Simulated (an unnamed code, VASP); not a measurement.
# Be72H143 (V_H1) in two plane-wave programs

Wanted: the spread between two codes on one cell, functional and k mesh. The cell is taken from a series of runs on this material, whose earlier steps may have relaxed, scaled, displaced or heated it; both programs get it as it stands.

Main program and level: unnamed code; plane waves, with VASP 6.6.1 beside it; PBEsol.

### Step 1. Set-up

The cell holds 215 atoms: 72 Be and 143 H. Cell: a = 11.980 Å, b = 12.225 Å, c = 12.225 Å, α = 76.1°, β = 70.9°, γ = 70.9°. It derives from BeH2 (BeH2 (Ibam)). Nearest the centre at fractional (0.610, 0.532, 0.378): Be27 at 1.43 Å, Be37 at 1.48 Å, H146 at 2.07 Å, H174 at 2.16 Å, H136 at 2.33 Å, H155 at 2.37 Å, H126 at 2.39 Å, H173 at 2.47 Å.

### Step 2. The unnamed code: single point, PBEsol

The unnamed code runs on its default PAW (the set named soft_2) files.

With cell and atoms fixed, the geometry can't cause a difference; cores, projectors, grids and the points listed under the comparison can.

The input, input.yaml:

```yaml
crystal:
  checkpoint: "../q0_M1.relax_smeared.run"
  host: checkpoint
basis:
  ecutwfc: 420
  xc_grid: 2
hamiltonian:
  xc: pbesol
kpoints:
  mp_grid: { grid: [1, 1, 1] }
magnetization:
  spin_polarized: true
  initial_magnetization: 1
  spin_locking: { lock_magnetization: hard }
scf:
  occupations: { method: fermi_dirac, width: 0.01 }
  max_iter: 60
output:
  forces: true
  eigenvalues: true
  charged_corrections:
    epsilon: [3.63, 3.74, 3.59]
    static_epsilon: [4.37, 5.16, 5.26]
    defect_position: [0.610062, 0.532222, 0.378227]
  eigenstates: { localisation: true }
  populations: true
  efg: {}
  band_densities: [{ bands: [v1, v1] }, { bands: [c1, c1] }]
  write_density: true
  write_potential: true
  volumetric_format: npy
checkpoint:
  read: "../q0_M1.relax_smeared.run"
  write: "../q0_M1.point.run"
  compress: false
  write_wavefunctions: false
  write_every: 100000
```

On the command line:

```bash
> dft run input.yaml --threads 4 --pin off --max-ram 7536MiB --backend cpu --events-out ev --progress --plain --runs-dir out
```

Numbers of over 12 decimals in the logs are rounded to 6 here.

Output:

```text
crystal.checkpoint: the structure is that of <dir>, a `relax` run, at its step 7: its result, under pbesol at a charge of 0 e; 215 atoms read, 0 with a starting moment; crystal.structure_sha256 for this input is
Engine: dft, x86_64-unknown-linux-gnu
Pseudopotentials: kind: paw
Pseudopotential: Be, paw, valence charge 2, recommended cutoff 420 eV (normal), Be.paw
Pseudopotential: H, paw, valence charge 1, recommended cutoff 420 eV (normal), H.paw
Functional definition: PBEsol
  exchange = pbesol_x
  correlation = pbesol_c
Crystal: 215 atoms, lattice volume = 1581.620 Å³
Basis set: ecut = 420 eV, 30935 PW (Γ), exchange–correlation on 162×180×180 points (8 copies of the dense FFT grid, shifted against one another)
Bands: 359, of which v1, the nominal top of the filled ones, is band 144 counted from 1 (143 counted from 0)
Symmetry: 1 space group operations
Space group: P1 (ITA 1), of the structure as read, at distance tolerance 1.2e-4 Å
Magnetic group: BNS 1.1 (UNI 1), of the structure as read, at distance tolerance 1.2e-4 Å
k-points: 1
Non-local potential: Be, projectors of the file, l = 0: 2, l = 1: 2, l = 2: 1
Non-local potential: H, projectors of the file, l = 0: 2, l = 1: 1
PAW form: soft (Blöchl's): semilocal exchange-correlation on the pseudo side does not see the compensation charge
PAW frozen core: Be, regenerated for the run's functional, and the local potential with it (the file was generated under x = pbe(κ = 0.804, μ = 0.219515), c = pbe(β = 0.066725))
PAW one-centre angular grid: Be, 110 points (default); XC on 64 Gauss nodes
PAW one-centre angular grid: H, 110 points (default); XC on 64 Gauss nodes
Initial density: read from a saved state, or passed on in memory by an earlier SCF of this step, an earlier step, the calling program or the single point that the run made first
Starting moments: Σ|m| = 1 μB on 215 of 215 sites; this step starts from the density that it was given
Initial wavefunctions: those read from a saved state, or passed on in memory by an earlier step or the calling program
Functional: x = pbesol(κ = 0.804, μ = 0.123457), c = pbesol(β = 0.046)
SCF iter   1: F=—  HF=-8748.339670 eV  |F-HF|=—  |Δ(HF+E_count)|=         —  Δρ=2.21e-7 (↑2.02e-7 ↓2.21e-7)  dr2=1.58e-9  dr2_m=3.42e-10  M=1.000 μB ∫|m|=1.069 μB  β_m=0.30  ethr=1.76e-12  ⟨swp⟩=3.5  Hψ=1489  notcnv=0
preconditioner: auto → Resta (q_TF=auto, 2.053 Å⁻¹)  ε∞=2.7  [insulator: Δε(μ)=2.653 eV  Ē_g=11.964 eV  σ=0.010 eV  W_gap=1.00  n_scr=228 (ndim 8)  ℏωp=15.8 eV  f_vac=0.000  D(μ)=0.00/eV (n_scr^D=0)  ε∞_Penn≈2.7]
spin=Collinear: Resta preconditioning applied to the charge; magnetization (m = ρ↑ − ρ↓) channel mixes plain (no charge-response kernel on spin).
SCF iter   2: F=-8748.339670 eV  HF=-8748.339670 eV  |F-HF|=1.42e-9  |Δ(HF+E_count)|=   1.10e-9  Δρ=1.70e-7 (↑1.56e-7 ↓1.70e-7)  dr2=8.96e-10  dr2_m=2.08e-10  M=1.000 μB ∫|m|=1.069 μB  ethr=1.00e-12  ⟨swp⟩=4.0  Hψ=2280  notcnv=0
SCF 1 converged in 2 iterations: F = -8748.339670 eV  dr2 = 8.96e-10
  greatest PAW one-centre occupation: 0.385 electrons in one spin orbital (limit 2), on the Be atom at site 108 (counted from 0), in its partial waves of l = 0
SCF converged after 2 iterations
Magnetization: 1.0000 μB (144.0000 up, 143.0000 down)
Absolute magnetization: 1.0691 μB (∫|ρ↑−ρ↓|, with the PAW one-centre terms)
Spin contamination: 0.0025 ħ² per cell (⟨S²⟩ above its minimum at these occupations)
[...]
--- Löwdin populations: 215 sites ---
  site symbol       q [e]    m [muB]
     0     Be      0.5786     0.0004
     1     Be      0.5788    -0.0000
     2     Be      0.5742    -0.0000
     3     Be      0.5730    -0.0000
     4     Be      0.5729     0.0000
     5     Be      0.5734    -0.0000
     6      H      1.5852    -0.0000
     7      H      1.5862    -0.0000
     8      H      1.5859    -0.0000
     9      H      1.5856    -0.0000
    10      H      1.5880     0.0000
    11      H      1.5885     0.0001
    12      H      1.5862    -0.0000
    13      H      1.5885     0.0001
    14      H      1.5857     0.0000
    15      H      1.5856    -0.0000
    16      H      1.5854     0.0001
    17      H      1.5849    -0.0000
    18     Be      0.5787    -0.0000
    19     Be      0.5790     0.0001
    20     Be      0.5737     0.0001
    21     Be      0.5727    -0.0000
    22     Be      0.5731     0.0000
    23     Be      0.5735    -0.0000
[...]
207      H      1.5877     0.0000
   208      H      1.5884     0.0000
   209      H      1.5880    -0.0000
   210      H      1.5883    -0.0001
   211      H      1.5854     0.0001
   212      H      1.5856    -0.0000
   213      H      1.5856     0.0000
   214      H      1.5848     0.0000
  spilling = 0.064267 (of n_electrons = 287.000000)
--- Band densities, each state counted as filled ---
  window                                       electrons  max residual (eV)  cut levels
  bands: [v1, v1]                    1.000000 + 1.000000             2.3e-6           0
  bands: [c1, c1]                    1.000000 + 1.000000             3.9e-7           0
```

It took 31 s on 4 threads of Intel Xeon Platinum 8488C (Sapphire Rapids), shared host; peak memory 3.2 GiB.

### Step 3. VASP: single point, PBEsol

The same cell, functional, mesh and smearing now go to VASP, with its own data sets.

Lines of VASP's logs that name or quote its potential files are left out.

The input, INCAR:

```
SYSTEM = Be72H143
PREC = Accurate
ENCUT = 520
EDIFF = 1E-06
NELM = 200
ISMEAR = -1
SIGMA = 0.01
LREAL = Auto
ALGO = Normal
GGA = PS
NBANDS = 294
ISPIN = 2
MAGMOM = 0 0 -0 -0 0 0 0 0 0 0 0 0 0 0 0 0 0 0 0 -0 0 0 0 0 0 -0 0.04 -0 0 0 0 0 0 0 0 -0 0.04 0 0 0 0 -0 0 0 -0 0 0 -0 0 0 0 0 -0 0 -0 -0 -0 0 0 0 0 0 0 0 0 0 0 0 0 0 -0 0 -0 -0 -0 -0 0 0 -0 0 -0 0 0 -0 -0 -0 0 0 0 -0 0 0 0 -0 -0 0 0 0 0 0 -0 -0 -0 -0 0 0 -0 0 0 0 0 -0 0 0 0 0 -0 -0 0 0 -0 0 -0 0 0 0 -0 0 -0 -0 0 0 -0 0 0 0 0 0 -0 -0 0 0 0 0 -0 -0 0 0 0 -0 0 -0 0.01 0 0 0 0 0 0 0 0 -0 0 -0 0 -0 -0 -0 0 0 -0 0 0 -0 -0 0 0 0 -0 0 -0 -0 0 0 0 0 0 0 -0 0 -0 -0 0 -0 0 -0 0 0 0 0 0 0 0 0 -0 -0 -0 0 0 0 -0 0 -0 0 0
LORBIT = 11
LWAVE = .FALSE.
LCHARG = .FALSE.
ISIF = 2
NUPDOWN = 1
LASPH = .TRUE.
GGA_COMPAT = .FALSE.
```

The input, POSCAR:

```
Be72H143
1.0
   11.9799784523      0.0000000000      0.0000000000
    3.9933261508     -8.7573595481      7.5377721599
    3.9933261508     -8.7573595481     -7.5377721599
Be H
72 143
Direct
    0.1672954121      0.1244583818      0.3745528053
    0.1670679312      0.3745088435      0.1249946115
[... 24 atom lines left out ...]
    0.5912450022      0.4181347935      0.4176421107
[... 1 atom line left out ...]
    0.4823679927      0.3335370185      0.3345496263
[... 2 atom lines left out ...]
    0.5008205538      0.3744364420      0.6241393951
[... 4 atom lines left out ...]
    0.4945962528      0.6264499354      0.3775989693
[... 2 atom lines left out ...]
    0.5179083086      0.6635425720      0.1672260874
    0.4859817165      0.8311330787      0.3346812690
[... 4 atom lines left out ...]
    0.5168494081      0.6656647036      0.6654822465
[... 1 atom line left out ...]
    0.4062389380      0.5837193494      0.5810960041
[... 1 atom line left out ...]
    0.8346521593      0.3751847302      0.1241452509
    0.9288440493      0.4172909254      0.4154187208
[... 1 atom line left out ...]
    0.8142389552      0.3398702978      0.3327060873
[... 7 atom lines left out ...]
    0.8336359292      0.6255148066      0.3746504289
[... 2 atom lines left out ...]
    0.8505893183      0.6656895822      0.1657311872
[... 1 atom line left out ...]
    0.7389719333      0.5838686222      0.0833079379
[... 5 atom lines left out ...]
    0.7380928637      0.5841644083      0.5838168992
[... 33 atom lines left out ...]
    0.2765831144      0.5318632507      0.3781452545
[... 6 atom lines left out ...]
    0.3084436788      0.6559434447      0.6616079140
[... 7 atom lines left out ...]
    0.5499460741      0.3703146671      0.2182485757
    0.5497121721      0.2177685819      0.3730943609
[... 3 atom lines left out ...]
    0.4772302475      0.4122860135      0.4084625349
[... 6 atom lines left out ...]
    0.5500584258      0.3726382450      0.7170843250
[... 1 atom line left out ...]
    0.3914600408      0.4674057155      0.6182768641
    0.6118364961      0.3755287035      0.5309170220
[... 6 atom lines left out ...]
    0.4497400860      0.2817781788      0.6289130496
[... 1 atom line left out ...]
    0.5513317323      0.8711730139      0.2186668853
    0.5554265377      0.7127627702      0.3684039754
[... 2 atom lines left out ...]
    0.6415234581      0.6581635044      0.1602188993
[... 1 atom line left out ...]
    0.3617756223      0.8375370158      0.3417375490
    0.5204869044      0.5899846394      0.0899716556
    0.3824717155      0.6312716942      0.4689136709
    0.4500477689      0.7803487797      0.1316738553
    0.4525893176      0.6212414551      0.2825590342
[... 4 atom lines left out ...]
    0.6404476289      0.6600290258      0.6591789021
[... 2 atom lines left out ...]
    0.5212145945      0.5916000797      0.5873449980
[... 4 atom lines left out ...]
    0.8853505793      0.3722756990      0.2166148945
    0.8762794684      0.2227575358      0.3742256192
    0.7249644049      0.4676240763      0.1187716207
[... 2 atom lines left out ...]
    0.8123828056      0.4150205245      0.4078066340
    0.6902741959      0.3584769995      0.3305127981
[... 7 atom lines left out ...]
    0.7232176714      0.4680547190      0.6217756503
[... 15 atom lines left out ...]
    0.6936215272      0.8397158446      0.3407235765
    0.8541906022      0.5900114631      0.0900777686
    0.7236774895      0.6215752178      0.4675410127
    0.9441302713      0.5331741557      0.3784431927
[... 1 atom line left out ...]
    0.7834703424      0.6282381969      0.2819664866
[... 11 atom lines left out ...]
    0.7832139211      0.6286806949      0.7818709154
```

The input, KPOINTS:

```
Automatic mesh
0
Gamma
1 1 1
0 0 0
```

Potentials, in the order of the species: Be and H (PBE family, release 64).

On the command line:

```bash
> export OMP_NUM_THREADS=3
> mpirun -np 1 vasp_gam
```

Output:

```text
[banner, memory and clock lines left out]
running    1 mpi-ranks, on    1 nodes
[...]
Offloading initialized ...    1 GPUs detected
[...]
|                                                                             |
|               ----> ADVICE to this user running VASP <----                  |
|                                                                             |
|     You enforced a specific xc type in the INCAR file but a different       |
|     [... a line on the potential file left out ...]
|     I HOPE YOU KNOW WHAT YOU ARE DOING!                                     |
|                                                                             |

 LDA part: xc-table for (Slater+PW92), standard interpolation
 POSCAR, INCAR and KPOINTS ok, starting setup
[...]
entering main loop
       N       E                     dE             d eps       ncg     rms          rms(c)
DAV:   1     0.988860612852E+03    0.98886E+03   -0.11915E+05  1176   0.859E+02
DAV:   2    -0.584427139555E+03   -0.15733E+04   -0.12955E+04  1720   0.181E+02
DAV:   3    -0.797550685927E+03   -0.21312E+03   -0.20880E+03  1472   0.574E+01
DAV:   4    -0.802162115604E+03   -0.46114E+01   -0.45981E+01  1504   0.874E+00
[...]
DAV:  14    -0.764254611977E+03   -0.77522E-05   -0.45610E-06  1408   0.362E-03    0.769E-03
DAV:  15    -0.764254619869E+03   -0.78920E-05   -0.61604E-06  1296   0.409E-03    0.322E-03
DAV:  16    -0.764254620438E+03   -0.56924E-06   -0.16357E-06  1160   0.189E-03
   1 F= -.76425462E+03 E0= -.76425462E+03  d E =-.270683E-12  mag=     1.0000
```

From OUTCAR (step 3):

```text
 magnetization (x)
# of ion       s       p       d       tot
------------------------------------------
    1        0.000   0.001   0.000   0.001
    2       -0.000   0.000   0.000  -0.000
    3       -0.000   0.000   0.000  -0.000
    4       -0.000  -0.000   0.000  -0.000
    5       -0.000   0.000   0.000   0.000
    6        0.000   0.000   0.000   0.000
[...]
213       -0.000   0.000   0.000  -0.000
  214        0.000   0.000   0.000   0.000
  215        0.000   0.000   0.000   0.000
--------------------------------------------------
tot          0.111   0.329   0.000   0.439
```

The run ends at a pressure of 0.17 GPa, with forces up to 0.015 eV/Å.

### Step 4. Differences

Known differences besides the potentials themselves: VASP starts from the moments at which the unnamed code ended; the cutoff is 420 eV in the unnamed code and 520 eV in VASP (PREC = Accurate, projectors in real space); the unnamed code makes its cores anew for this functional, VASP keeps those of its PBE data sets; site moments are counted in spheres of each program's own size. Total energies have different zeros and are not compared.

Compared:

| quantity | unnamed code | VASP | difference |
| --- | --- | --- | --- |
| total moment, fixed by the input (μB) | 1.00 | 1.00 | 0.00 |
| moment on Be27 (μB) | 0.04 | 0.18 | -0.14 |
| moment on Be37 (μB) | 0.04 | 0.18 | -0.14 |

The largest component of a force difference here is 12 meV/Å. The total moments and the pattern agree; the site moments differ because the programs count them in spheres of different size.

### Step 5. What came out

| Item | Value |
| --- | --- |
| difference in moment on Be27 (single point, PBEsol) | -0.14 μB |

The difference in moment on Be27 is -0.14 μB (single point, PBEsol). How closely two codes agree says nothing of how well the functional describes the real material.

[Lines on the potential files, build, host, timing and source positions are cut from VASP's logs without a mark.]

[Logs are printed without paths, hosts, clocks, repeated set-up lines and the standing remarks that a program may print on its own settings, such as how far it seeks lower states.]

[Hosts, paths, dates, database ids (printed as entryN), source tags and the programs' standing remarks are cut or masked in the printed files.]

[VASP runs that did not converge can be left out without a line of their own.]
